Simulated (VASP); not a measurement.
# Zn3Ag (P-6m2) in VASP: single point with PBEsol+D3(BJ)

Aim: the single point of Zn3Ag with PBEsol+D3(BJ).

Everything below comes from runs of VASP 6.6.1. Logs are shortened: lines on timing, memory, paths and dates and some standing lists are left out, and cuts for length are marked.

## 1. The cell of the first run

The structure is hexagonal, space group P-6m2 (No. 187). The conventional cell has a = 2.847 Å, b = 2.847 Å, c = 8.558 Å, α = 90.00°, β = 90.00°, γ = 120.00°. Zn (site symmetry -6m2) has 12 Zn at 2.65 to 2.85 Å within 3.5 Å. Within 3.5 Å of Zn (site symmetry 3m) lie 9 Zn at 2.65 to 2.85 Å and 3 Ag at 2.74 Å. Ag (site symmetry -6m2) has 6 Zn at 2.74 Å and 6 Ag at 2.85 Å within 3.6 Å.

## 2. Single point, PBEsol+D3(BJ)

Contents of INCAR:

```
SYSTEM = Zn3Ag
PREC     = Accurate       ! precision mode
ENCUT    = 520            ! plane-wave cutoff, eV
EDIFF    = 1E-6           ! SCF threshold, eV
ISMEAR   = 0              ! smearing method
SIGMA    = 0.1            ! smearing width, eV
LREAL    = .FALSE.        ! projectors in reciprocal space
LASPH    = .TRUE.         ! aspherical terms in the spheres
NELM     = 80             ! most SCF steps
ALGO     = Normal         ! electronic algorithm
ISIF     = 2              ! what is computed and relaxed
LWAVE    = .FALSE.        ! write WAVECAR
LCHARG   = .FALSE.        ! write CHGCAR
GGA      = PS             ! functional
IVDW     = 12             ! dispersion correction
NBANDS   = 32             ! bands
```

Contents of KPOINTS:

```
regular mesh
0
G
  9 9 3
  0 0 0
```

Contents of POSCAR:

```
Zn3Ag
1.0
    2.8470090000      0.0000000000      0.0000000000
   -1.4235050000      2.4655820000      0.0000000000
    0.0000000000      0.0000000000      8.5584120000
Zn Ag
3 1
Direct
    0.6666666667      0.3333333333      0.5000000000
    0.3333333333      0.6666666667      0.2567960000
    0.3333333333      0.6666666667      0.7432040000
    0.6666666667      0.3333333333      0.0000000000
```

Potentials or basis: VASP PAW PBE potentials, release 64 (Zn, Ag).

On the command line:

```bash
cat potpaw_PBE.64/Zn/POTCAR potpaw_PBE.64/Ag/POTCAR > POTCAR
mpirun -np 1 vasp_std > vasp.out
```

OUTCAR:

```text
SYSTEM = Zn3Ag
   PREC = Accurate
   ENCUT = 520
   EDIFF = 1E-6
   ISMEAR = 0
   LREAL = .FALSE.
   LASPH = .TRUE.
   NELM = 80
   ISIF = 2
   GGA = PS
   IVDW = 12
 IVDW          = 12

 ion  position               nearest neighbor table
   1  0.667  0.333  0.500-   2 2.65   3 2.65   2 2.65   3 2.65   2 2.65   3 2.65
   2  0.333  0.667  0.257-   1 2.65   1 2.65   1 2.65   4 2.74   4 2.74   4 2.74
   3  0.333  0.667  0.743-   1 2.65   1 2.65   1 2.65   4 2.74   4 2.74   4 2.74
   4  0.667  0.333  0.000-   2 2.74   3 2.74   2 2.74   3 2.74   2 2.74   3 2.74

  LATTYP: Found a hexagonal cell.
 ALAT       =     2.8470090000
 C/A-ratio  =     3.0061064085

  Lattice vectors:

 A1 = (   2.8470090000,   0.0000000000,   0.0000000000)
 A2 = (  -1.4235050000,   2.4655820000,   0.0000000000)
 A3 = (   0.0000000000,   0.0000000000,   8.5584120000)

Analysis of symmetry for initial positions (statically):
=====================================================================
 Subroutine PRICEL returns:
 Original cell was already a primitive cell.

 Routine SETGRP: Setting up the symmetry group for a
 hexagonal supercell.

 Subroutine GETGRP returns: Found 12 space group operations
 (whereof 12 operations were pure point group operations)
 out of a pool of 24 trial point group operations.

The static configuration has the point symmetry D_3h.

Analysis of symmetry for dynamics (positions and initial velocities):
=====================================================================
 Subroutine PRICEL returns:
 Original cell was already a primitive cell.

 Routine SETGRP: Setting up the symmetry group for a
 hexagonal supercell.

 Subroutine GETGRP returns: Found 12 space group operations
 (whereof 12 operations were pure point group operations)
 out of a pool of 24 trial point group operations.

The dynamic configuration has the point symmetry D_3h.

 Subroutine INISYM returns: Found 12 space group operations
 (whereof 12 operations are pure point group operations),
 and found     1 'primitive' translations

----------------------------------------------------------------------------------------

                                     Primitive cell

  volume of cell :      60.0761

  direct lattice vectors                    reciprocal lattice vectors
     2.847009000  0.000000000  0.000000000     0.351245816  0.202791948  0.000000000
    -1.423505000  2.465582000  0.000000000     0.000000000  0.405583753  0.000000000
     0.000000000  0.000000000  8.558412000     0.000000000  0.000000000  0.116844106

  length of vectors
     2.847009000  2.847009147  8.558412000     0.405583774  0.405583753  0.116844106

[... 86 lines left out ...]
   NSW    =      0    number of steps for IOM
   IBRION =     -1    ionic relax: 0-MD 1-quasi-New 2-CG
   NFREE  =      0    steps in history (QN), initial steepest desc. (CG)
   ISIF   =      2    stress and relaxation
   ISYM   =      2    0-nonsym 1-usesym 2-fastsym
   POTIM  = 0.5000    time-step for ionic-motion
   TEBEG  =    0.0;   TEEND  =   0.0 temperature during run
   PSTRESS=    0.0 pullay stress
   NELECT =      47.0000    total number of electrons
   NUPDOWN=      -1.0000    fix difference up-down
   EMIN   =  10.00;   EMAX   =-10.00  energy-range for DOS
   EFERMI =   0.00;   METHOD = LEGACY
   ISMEAR =     0;   SIGMA  =   0.10  broadening in eV -4-tet -1-fermi 0-gaus
   EFERMI_NEDOS =   21; number of points for ismear=-14 and -15
   IALGO  =     38    algorithm
   IMIX   =      4    mixing-type and parameters
     AMIX     =   0.40;   BMIX     =  1.00
     AMIX_MAG =   1.60;   BMIX_MAG =  1.00
  volume/ion in A,a.u.               =      15.02       101.35
  Fermi-wavevector in a.u.,A,eV,Ry     =   1.508483  2.850619 30.960324  2.275520
  Thomas-Fermi vector in A             =   2.618931
   LORBIT       =      0    0 simple, 1 ext, 2 COOP (PROOUT), +10 PAW based schemes
   GGA     = PS    functional components
   LHFCALC =     F    Hartree Fock is set to
   AEXX    =    0.0000 exact exchange contribution
   IVDW    =    12    specifies the selected vdW correction
   LEPSILON=     F    determine dielectric tensor
   LRPA    =     F    only Hartree local field effects (RPA)
 non-spin polarized calculation
 Gauss-broadening in eV      SIGMA  =   0.10
  energy-cutoff  :      520.00
  volume of cell :       60.08
 maximum number of plane-waves:      1632
 NGX is ok and might be reduce to    24
   NGX = 11   NGY = 11   NGZ = 31

 number of electron      47.0000027 magnetization

 Free energy of the ion-electron system (eV)
  ---------------------------------------------------
  ext. energy  EPLUGINS =         0.00000000
  ---------------------------------------------------
  free energy    TOTEN  =        -8.22740040 eV

  energy without entropy =       -8.22348754  energy(sigma->0) =       -8.22544397

 E-fermi :   4.7388     XC(G=0): -12.1350

 val. band max:        4.6817779814   @ k =   0.3333  -0.0000   0.3333
 cond. band min:       4.8216619111   @ k =   0.3333   0.2222   0.0000
 fundamental gap:      0.1398839297
 Fermi energy:         4.7388004553

 k-point     1 :       0.0000    0.0000    0.0000
  band No.  band energies     occupation
      1      -5.4795      2.00000
      2      -3.7451      2.00000
      3      -3.5832      2.00000
      4      -3.0325      2.00000
      5      -2.8620      2.00000
      6      -2.8620      2.00000
[... 829 lines left out ...]
     31      10.6397      0.00000
     32      11.2623      0.00000

------------------------ aborting loop because EDIFF is reached ----------------------------------------

 Edisp (eV)   -1.68412

 E8    (eV) :    -1.0966

  FORCE on cell =-STRESS in cart. coord.  units (eV):
  Direction    XX          YY          ZZ          XY          YZ          ZX
  --------------------------------------------------------------------------------------
  -------------------------------------------------------------------------------------
  Total      -2.62007    -2.62007    -2.00964     0.00000     0.00000     0.00000
  in kB     -69.87500   -69.87499   -53.59545     0.00001     0.00000     0.00000
  external pressure =      -64.45 kB  Pullay stress =        0.00 kB

 VOLUME and BASIS-vectors are now :
 -----------------------------------------------------------------------------
  energy-cutoff  :      520.00
  volume of cell :       60.08
      direct lattice vectors                 reciprocal lattice vectors
     2.847009000  0.000000000  0.000000000     0.351245816  0.202791948  0.000000000
    -1.423505000  2.465582000  0.000000000     0.000000000  0.405583753  0.000000000
     0.000000000  0.000000000  8.558412000     0.000000000  0.000000000  0.116844106

 POSITION                                       TOTAL-FORCE (eV/Angst)
 -----------------------------------------------------------------------------------
      1.42350      0.82186      4.27921         0.000000     -0.000000      0.000000
     -0.00000      1.64372      2.19777        -0.000000      0.000000      0.002296
     -0.00000      1.64372      6.36065        -0.000000      0.000000     -0.002296
      1.42350      0.82186      0.00000        -0.000000      0.000000      0.000000
 -----------------------------------------------------------------------------------
    total drift:                                0.000002     -0.000000     -0.000000

  FREE ENERGIE OF THE ION-ELECTRON SYSTEM (eV)
  ---------------------------------------------------
  free  energy   TOTEN  =        -9.9115246395 eV

  energy  without entropy=       -9.9076117843  energy(sigma->0) =       -9.90956821
```

stdout:

```text
POSCAR found type information on POSCAR ZnAg
 POSCAR found :  2 types and       4 ions
 scaLAPACK will be used
 -----------------------------------------------------------------------------
|                                                                             |
|                                                                             |
|     You enforced a specific xc type in the INCAR file but a different       |
|     I HOPE YOU KNOW WHAT YOU ARE DOING!                                     |
|                                                                             |
 -----------------------------------------------------------------------------

 LDA part: xc-table for (Slater+PW92), standard interpolation
 POSCAR, INCAR and KPOINTS ok, starting setup
 FFT: planning ... GRIDC
 FFT: planning ... GRID_SOFT
 FFT: planning ... GRID
 WAVECAR not read
 entering main loop
```

It took 16 s on 1 thread of Intel Xeon 6975P-C (Granite Rapids), shared host; peak memory 0.21 GiB.

Results:

- Free energy: -9.9115 eV
- Pressure: -6.4 GPa
- Band gap on the k mesh: zero (an odd number of electrons rules out a gap without spin polarisation)
- Dispersion energy per atom: -0.421 eV

Forces in eV/Å, atoms in the order of the input:
```
Zn   0.000  0.000  0.000
Zn   0.000  0.000  0.002
Zn   0.000  0.000 -0.002
Ag   0.000  0.000  0.000
```

Stress tensor (GPa, compression positive):
```
-6.99  0.00  0.00
 0.00 -6.99  0.00
 0.00  0.00 -5.36
```

Caveat: three body term missing; the cell stands under tension; the PAW data sets were made with another functional, which shifts forces and pressure a little.
